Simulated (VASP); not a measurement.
# VRu: which input changes matter, part 2 of 3

Which changes to a sound input spoil a run on VRu, which are harmless, and which give a warning? All runs use PBEsol. The start is a cell from a database of measured crystal structures.

VASP 6.6.1; PBEsol, spin-polarised from a ferromagnetic start; plane waves and PAW (V_sv, Ru_pv).

Still holding for the runs below: The k-mesh is coarse for a metal.

So far. Step 2 (Reference run): The pressure is -5.68 GPa and the largest force 0.000 eV/Å, so the cell is not at a minimum at these settings. Step 3 (Self-consistent run (PBEsol), changed input): Against the reference run the energy at zero smearing moves by +0.81 meV an atom and the pressure by -0.02 GPa.

### Step 4. A single point (PBEsol), changed input

This run is made with a changed input; what comes of it follows.

Input file INCAR:

```
SYSTEM = VRu
PREC = Accurate
ENCUT = 35
EDIFF = 1E-06
NELM = 88
ISMEAR = -1
SIGMA = 0.05
LREAL = .FALSE.
ALGO = Normal
GGA = PS
NBANDS = 22
ISPIN = 2
MAGMOM = 2 1
LASPH = .TRUE.
LMAXMIX = 4
LORBIT = 11
LWAVE = .FALSE.
LCHARG = .FALSE.
KPAR = 2
ISIF = 2
```

Input file POSCAR:

```
VRu
1.0
    2.9900000000      0.0000000000      0.0000000000
    0.0000000000      2.9900000000      0.0000000000
    0.0000000000      0.0000000000      2.9900000000
V Ru
1 1
Direct
    0.5000000000      0.5000000000      0.5000000000
    0.0000000000      0.0000000000      0.0000000000
```

Input file KPOINTS:

```
Automatic mesh
0
Gamma
9 9 9
0 0 0
```

Potentials, in the order of the species: V_sv and Ru_pv (PBE family, release 64).

On the command line:

```console
mpirun -np 2 vasp_std
```

What it wrote:

```text
[... set-up lines as in an earlier step ...]
 entering main loop
       N       E                     dE             d eps       ncg     rms          rms(c)
 -----------------------------------------------------------------------------
|                                                                             |
|     EEEEEEE  RRRRRR   RRRRRR   OOOOOOO  RRRRRR      ###     ###     ###     |
|     E        R     R  R     R  O     O  R     R     ###     ###     ###     |
|     E        R     R  R     R  O     O  R     R     ###     ###     ###     |
|     EEEEE    RRRRRR   RRRRRR   O     O  RRRRRR       #       #       #      |
|     E        R   R    R   R    O     O  R   R                               |
|     E        R    R   R    R   O     O  R    R      ###     ###     ###     |
|     EEEEEEE  R     R  R     R  OOOOOOO  R     R     ###     ###     ###     |
|                                                                             |
|     EDDAV: Call to ZHEGV failed. Returncode = 1 2 16                        |
|                                                                             |
|       ---->  I REFUSE TO CONTINUE WITH THIS SICK JOB ... BYE!!! <----       |
|                                                                             |
 -----------------------------------------------------------------------------

1
1
```

Elapsed: 3.4 s, on 2 MPI ranks of Intel Xeon 6975P-C (Granite Rapids), shared host.

VASP stopped before it finished a first electronic cycle.

VASP's message: “EDDAV: Call to ZHEGV failed. Returncode = 1 2 16”. No number of this run is used.

The fault in the input: cutoff typed in rydberg (ENCUT = 35). ENCUT is in eV: 1 Ry is 13.6 eV.

### Step 5. Total energy, forces and stress (PBEsol), changed input

A single point gives energy, forces and stress at these settings. Some settings are moved from the usual, to see what they do.

Edit INCAR of step 4 so:

```diff
@@ -2,5 +2,5 @@
 PREC = Accurate
-ENCUT = 35
+ENCUT = 400
 EDIFF = 1E-06
-NELM = 88
+NELM = 100
 ISMEAR = -1
@@ -20 +20,2 @@
 ISIF = 2
+ISYM = 1
```

POSCAR is that of step 4.

KPOINTS is that of step 4.

On the command line:

```console
mpirun -np 2 vasp_std
```

What it wrote:

```text
[... set-up lines as in an earlier step ...]
 entering main loop
       N       E                     dE             d eps       ncg     rms          rms(c)
[... 2 cycles as in an earlier step ...]
DAV:   3    -0.224368710839E+02   -0.61153E+01   -0.60787E+01  3680   0.687E+01
[... 1 cycle as in an earlier step ...]
DAV:   5    -0.224815448384E+02   -0.67688E-03   -0.67673E-03  3582   0.643E-01    0.253E+01
DAV:   6    -0.231692121384E+02   -0.68767E+00   -0.25534E+01  3206   0.377E+01    0.194E+01
DAV:   7    -0.209367769650E+02    0.22324E+01   -0.32063E+01  3302   0.420E+01    0.906E+00
DAV:   8    -0.202602867990E+02    0.67649E+00   -0.19229E+00  3152   0.101E+01    0.273E+00
DAV:   9    -0.202461678125E+02    0.14119E-01   -0.48524E-02  3392   0.174E+00    0.137E+00
[... 1 cycle as in an earlier step ...]
DAV:  11    -0.202384369985E+02    0.12921E-02   -0.14899E-03  3194   0.392E-01    0.144E-01
DAV:  12    -0.202384807278E+02   -0.43729E-04   -0.35208E-04  3380   0.143E-01    0.668E-02
DAV:  13    -0.202385405330E+02   -0.59805E-04   -0.54769E-05  3284   0.457E-02    0.604E-02
DAV:  14    -0.202386510189E+02   -0.11049E-03   -0.19455E-04  3296   0.682E-02    0.592E-02
DAV:  15    -0.202388554746E+02   -0.20446E-03   -0.76531E-04  3290   0.130E-01    0.602E-02
DAV:  16    -0.202391912594E+02   -0.33578E-03   -0.49663E-03  3308   0.336E-01    0.352E-02
DAV:  17    -0.202392353835E+02   -0.44124E-04   -0.74348E-04  3368   0.121E-01    0.257E-02
DAV:  18    -0.202392319798E+02    0.34037E-05   -0.40854E-04  3194   0.115E-01    0.189E-02
DAV:  19    -0.202392348553E+02   -0.28755E-05   -0.60800E-04  3206   0.126E-01    0.169E-02
DAV:  20    -0.202392333038E+02    0.15516E-05   -0.54337E-04  3200   0.119E-01    0.162E-02
DAV:  21    -0.202392442334E+02   -0.10930E-04   -0.43003E-05  3218   0.377E-02    0.772E-03
DAV:  22    -0.202392456668E+02   -0.14333E-05   -0.34128E-06  2152   0.908E-03    0.515E-03
DAV:  23    -0.202392467725E+02   -0.11057E-05   -0.71473E-06  2710   0.124E-02    0.196E-03
DAV:  24    -0.202392469630E+02   -0.19053E-06   -0.12562E-06  1576   0.510E-03
   1 F= -.20239247E+02 E0= -.20225842E+02  d E =-.268107E-01  mag=     0.4177
```

It took 15 s on 2 MPI ranks; peak memory 0.27 GiB; 28 s of CPU time.

Parts of OUTCAR (step 5):

```text
The static configuration has the point symmetry O_h .

 Found     35 irreducible k-points:

   NELECT =      27.0000    total number of electrons

 E-fermi :  11.9949

  Total       -0.9482869     -0.9482869     -0.9482869     -0.0000000     -0.0000000      0.0000000
  in kB      -56.8377339    -56.8377339    -56.8377339     -0.0000000     -0.0000000      0.0000000
  external PRESSURE =     -56.8377339 kB  Pullay stress =       0.0000000 kB

 POSITION                                       TOTAL-FORCE (eV/Angst)
 -----------------------------------------------------------------------------------
      1.49500      1.49500      1.49500         0.000000      0.000000      0.000000
      0.00000      0.00000      0.00000         0.000000      0.000000      0.000000
 -----------------------------------------------------------------------------------
    total drift:                                0.000000      0.000000      0.000000

  FREE ENERGIE OF THE ION-ELECTRON SYSTEM (eV)
  ---------------------------------------------------
  free  energy   TOTEN  =       -20.2392469630 eV

  energy  without entropy=      -20.2124362628  energy(sigma->0) =      -20.22584161

[... 23 parts as in an earlier step ...]
```

This step gave:

- SCF cycles: 24
- energy at zero smearing: -20.23 eV
- Fermi energy: 11.99 eV
- pressure: -5.684 GPa
- moment of the cell, from the last line of the log: 0.4177 μB

Energy and pressure equal those of the reference run, within 0.01 meV an atom and 0.01 GPa.

The run ends at a pressure of -5.68 GPa.

### Step 6. Relaxing cell and atoms (PBEsol), changed input

Properties are meant for the cell that this level of theory prefers, so cell and atoms are relaxed first (ISIF = 3) until forces and stress are small; EDIFFG sets the threshold. Some settings are moved from the usual, to see what they do.

Edit INCAR of step 5 so:

```diff
@@ -19,3 +19,5 @@
 KPAR = 2
-ISIF = 2
-ISYM = 1
+IBRION = 1
+NSW = 60
+ISIF = 3
+EDIFFG = -0.01
```

POSCAR is that of step 5.

Input file KPOINTS:

```
Automatic mesh
0
Monkhorst-Pack
9 9 9
0 0 0
```

On the command line:

```console
mpirun -np 2 vasp_std
```

What it wrote:

```text
[... set-up lines as in an earlier step ...]
 entering main loop
       N       E                     dE             d eps       ncg     rms          rms(c)
[... 5 cycles as in an earlier step ...]
DAV:   6    -0.231692121389E+02   -0.68767E+00   -0.25534E+01  3206   0.377E+01    0.194E+01
DAV:   7    -0.209367769646E+02    0.22324E+01   -0.32063E+01  3302   0.420E+01    0.906E+00
DAV:   8    -0.202602868004E+02    0.67649E+00   -0.19229E+00  3152   0.101E+01    0.273E+00
DAV:   9    -0.202461678124E+02    0.14119E-01   -0.48524E-02  3392   0.174E+00    0.137E+00
DAV:  10    -0.202397291344E+02    0.64387E-02   -0.39853E-03  3374   0.460E-01    0.838E-01
DAV:  11    -0.202384369983E+02    0.12921E-02   -0.14899E-03  3194   0.392E-01    0.144E-01
DAV:  12    -0.202384807286E+02   -0.43730E-04   -0.35208E-04  3380   0.143E-01    0.668E-02
DAV:  13    -0.202385405334E+02   -0.59805E-04   -0.54769E-05  3284   0.457E-02    0.604E-02
DAV:  14    -0.202386510179E+02   -0.11048E-03   -0.19455E-04  3296   0.682E-02    0.592E-02
DAV:  15    -0.202388554729E+02   -0.20445E-03   -0.76531E-04  3290   0.130E-01    0.602E-02
DAV:  16    -0.202391912603E+02   -0.33579E-03   -0.49663E-03  3308   0.336E-01    0.352E-02
DAV:  17    -0.202392353837E+02   -0.44123E-04   -0.74348E-04  3368   0.121E-01    0.257E-02
DAV:  18    -0.202392319787E+02    0.34050E-05   -0.40854E-04  3194   0.115E-01    0.189E-02
DAV:  19    -0.202392348568E+02   -0.28781E-05   -0.60800E-04  3206   0.126E-01    0.169E-02
DAV:  20    -0.202392333033E+02    0.15535E-05   -0.54337E-04  3200   0.119E-01    0.162E-02
DAV:  21    -0.202392442351E+02   -0.10932E-04   -0.43003E-05  3218   0.377E-02    0.772E-03
DAV:  22    -0.202392456669E+02   -0.14317E-05   -0.34128E-06  2152   0.908E-03    0.515E-03
DAV:  23    -0.202392467726E+02   -0.11058E-05   -0.71473E-06  2710   0.124E-02    0.196E-03
DAV:  24    -0.202392469634E+02   -0.19073E-06   -0.12562E-06  1576   0.510E-03
   1 F= -.20239247E+02 E0= -.20225842E+02  d E =-.202392E+02  mag=     0.4177
 BRION: g(F)=  0.000E+00 g(S)=  0.651E-01
 bond charge predicted
       N       E                     dE             d eps       ncg     rms          rms(c)
DAV:   1    -0.222947832236E+02   -0.20555E+01   -0.38786E+01  3092   0.705E+01    0.171E+01
DAV:   2    -0.203617026927E+02    0.19331E+01   -0.67057E+00  3092   0.236E+01    0.458E+00
DAV:   3    -0.206076918356E+02   -0.24599E+00   -0.42011E+00  3248   0.142E+01    0.713E+00
DAV:   4    -0.201950614550E+02    0.41263E+00   -0.24852E+00  3218   0.106E+01    0.214E+00
DAV:   5    -0.201961727190E+02   -0.11113E-02   -0.48363E-02  3230   0.185E+00    0.767E-01
DAV:   6    -0.201960948166E+02    0.77902E-04   -0.24281E-03  3326   0.524E-01    0.218E-01
DAV:   7    -0.201960504962E+02    0.44320E-04   -0.54685E-04  3332   0.215E-01    0.669E-02
DAV:   8    -0.201960728801E+02   -0.22384E-04   -0.65008E-05  3328   0.531E-02    0.334E-02
DAV:   9    -0.201960859079E+02   -0.13028E-04   -0.38296E-05  3284   0.336E-02    0.241E-02
DAV:  10    -0.201960907739E+02   -0.48660E-05   -0.30140E-06  2144   0.916E-03    0.220E-02
DAV:  11    -0.201961225765E+02   -0.31803E-04   -0.20364E-04  3266   0.762E-02    0.181E-02
DAV:  12    -0.201961335676E+02   -0.10991E-04   -0.44084E-05  3404   0.325E-02    0.122E-02
DAV:  13    -0.201961451126E+02   -0.11545E-04   -0.10246E-04  3266   0.524E-02    0.940E-03
DAV:  14    -0.201961531144E+02   -0.80019E-05   -0.11340E-04  3272   0.530E-02    0.680E-03
DAV:  15    -0.201961573476E+02   -0.42332E-05   -0.59306E-05  3382   0.374E-02    0.538E-03
DAV:  16    -0.201961594349E+02   -0.20873E-05   -0.99584E-05  3260   0.510E-02    0.570E-03
DAV:  17    -0.201961611731E+02   -0.17382E-05   -0.16162E-05  3404   0.199E-02    0.278E-03
DAV:  18    -0.201961616716E+02   -0.49841E-06   -0.32060E-06  1648   0.843E-03
   2 F= -.20196162E+02 E0= -.20182925E+02  d E =0.430853E-01  mag=     0.0025
[...]
3 F= -.20249249E+02 E0= -.20234898E+02  d E =-.530878E-01  mag=     0.0075
 BRION: g(F)=  0.216E-63 g(S)=  0.520E-03 retain N=  1 mean eig= 0.29
 eig:   0.286
 bond charge predicted
       N       E                     dE             d eps       ncg     rms          rms(c)
DAV:   1    -0.202507153989E+02   -0.14663E-02   -0.25620E-02  3080   0.184E+00    0.371E-01
DAV:   2    -0.202494580934E+02    0.12573E-02   -0.52449E-03  3080   0.619E-01    0.123E-01
DAV:   3    -0.202496949868E+02   -0.23689E-03   -0.40341E-03  3228   0.416E-01    0.194E-01
DAV:   4    -0.202493331133E+02    0.36187E-03   -0.18360E-03  3236   0.272E-01    0.363E-02
DAV:   5    -0.202493389846E+02   -0.58714E-05   -0.15839E-05  3170   0.296E-02    0.921E-03
DAV:   6    -0.202493393732E+02   -0.38857E-06   -0.17512E-06  2042   0.899E-03
   4 F= -.20249339E+02 E0= -.20235030E+02  d E =-.899013E-04  mag=     0.0117
 BRION: g(F)=  0.438E-64 g(S)=  0.187E-04 retain N=  1 mean eig= 0.35
 eig:   0.352
 reached required accuracy - stopping structural energy minimisation
```

It took 36 s on 2 MPI ranks; peak memory 0.29 GiB.

OUTCAR, selected parts (step 6):

```text
   NELECT =      27.0000    total number of electrons

 E-fermi :  12.3801

 spin component 1
 k-point     1 :       0.0000    0.0000    0.0000
  band No.  band energies     occupation
    ...
      9       6.4229      1.00000
     10       6.4229      1.00000
     11      10.1847      1.00000
     12      10.1847      1.00000
     13      10.1847      1.00000
     14      13.0234      0.00000
     15      13.0234      0.00000
     16      14.6954      0.00000
     17      14.6954      0.00000
     18      14.6954      0.00000
    ...

 k-point     2 :       0.1111    0.0000    0.0000
  band No.  band energies     occupation
    ...
      9       6.5550      1.00000
     10       6.6279      1.00000
     11      10.1492      1.00000
     12      10.1492      1.00000
     13      10.2822      1.00000
     14      12.7848      0.00031
     15      13.1102      0.00000
     16      14.2607      0.00000
     17      14.2607      0.00000
     18      14.5495      0.00000
    ...

  Total       -0.0160725     -0.0160725     -0.0160725     -0.0000000     -0.0000000     -0.0000000
  in kB       -0.9849131     -0.9849131     -0.9849131     -0.0000000     -0.0000000     -0.0000000
  external PRESSURE =      -0.9849131 kB  Pullay stress =       0.0000000 kB

 POSITION                                       TOTAL-FORCE (eV/Angst)
 -----------------------------------------------------------------------------------
      1.48401      1.48401      1.48401        -0.000000      0.000000      0.000000
     -0.00000     -0.00000     -0.00000         0.000000     -0.000000      0.000000
 -----------------------------------------------------------------------------------
    total drift:                               -0.000000      0.000000      0.000000

  FREE ENERGIE OF THE ION-ELECTRON SYSTEM (eV)
  ---------------------------------------------------
  free  energy   TOTEN  =       -20.2493393732 eV

  energy  without entropy=      -20.2207210823  energy(sigma->0) =      -20.23503023

 reached required accuracy - stopping structural energy minimisation

 magnetization (x)
# of ion       s       p       d       tot
------------------------------------------
    1        0.000   0.000   0.010   0.010
    2        0.000   0.000  -0.000   0.000
--------------------------------------------------
tot          0.000   0.000   0.010   0.010

[... 7 parts as in an earlier step ...]

[... 15 further parts left out ...]
```

CONTCAR:

```
VRu
   1.00000000000000
     2.9680101636436120   -0.0000000000000000    0.0000000000000000
    -0.0000000000000000    2.9680101636436120    0.0000000000000000
    -0.0000000000000000   -0.0000000000000000    2.9680101636436125
  V               Ru
     1     1
Direct
     0.5000000000000000    0.5000000000000000    0.5000000000000000
    -0.0000000000000000   -0.0000000000000000    0.0000000000000000
```

The moments of the start collapse, so the state is non-magnetic; other starts or orders were not tried. The run keeps the 48 symmetry operations of its start, so it cannot find a distortion of lower symmetry.

The steps of the relaxation:

```csv
step,energy less that of the first step (eV),largest force (eV/Å),pressure (GPa),volume (Å³)
1,0.0000,0.0000,-5.68,26.73
2,0.0431,0.0000,14.82,24.94
3,-0.0100,0.0000,-0.52,26.19
4,-0.0101,0.0000,-0.10,26.15
```

```csv
"conventional cell, symmetrised",before,after,change
a (Å),2.990,2.968,-0.7 %
b (Å),2.990,2.968,-0.7 %
c (Å),2.990,2.968,-0.7 %
volume (Å³/atom),13.37,13.07,-2.2 %
```

Final coordinates:

```xyz
2
Lattice="2.9680 0.0000 0.0000 0.0000 2.9680 0.0000 0.0000 0.0000 2.9680" Properties=species:S:1:pos:R:3 pbc="T T T"
V     1.4840    1.4840    1.4840
Ru    0.0000    0.0000    0.0000
```

Numbers from this step:

* free energy (TOTEN): -20.25 eV
* energy at zero smearing: -20.24 eV
* Fermi energy: 12.38 eV
* pressure: -0.09849 GPa
* moment of the cell, from the last line of the log: 0.0117 μB
* SCF cycles over all ionic steps: 57

Spin moment in the PAW sphere by atom:

| atom | spin moment in the PAW sphere (μB) |
| --- | --- |
| V1 | 0.0100 |
| Ru2 | 0.0000 |

It ends with forces that vanish by symmetry and a pressure of -0.10 GPa.

(Part 2 of 3 ends here.)

[Lines on the potential files, build, host, timing and source positions are cut from VASP's logs without a mark.]

[Logs are printed without paths, hosts, clocks, repeated set-up lines and the standing remarks that a program may print on its own settings, such as how far it seeks lower states.]

[Hosts, paths, dates, database ids (printed as entryN), source tags and the programs' standing remarks are cut or masked in the printed files.]

[A measured line is paired with the nearest computed mode of its activity, which favours agreement.]

[In band tables of VASP the shares of atoms and orbitals are scaled to a sum of 1 inside the atoms' spheres.]
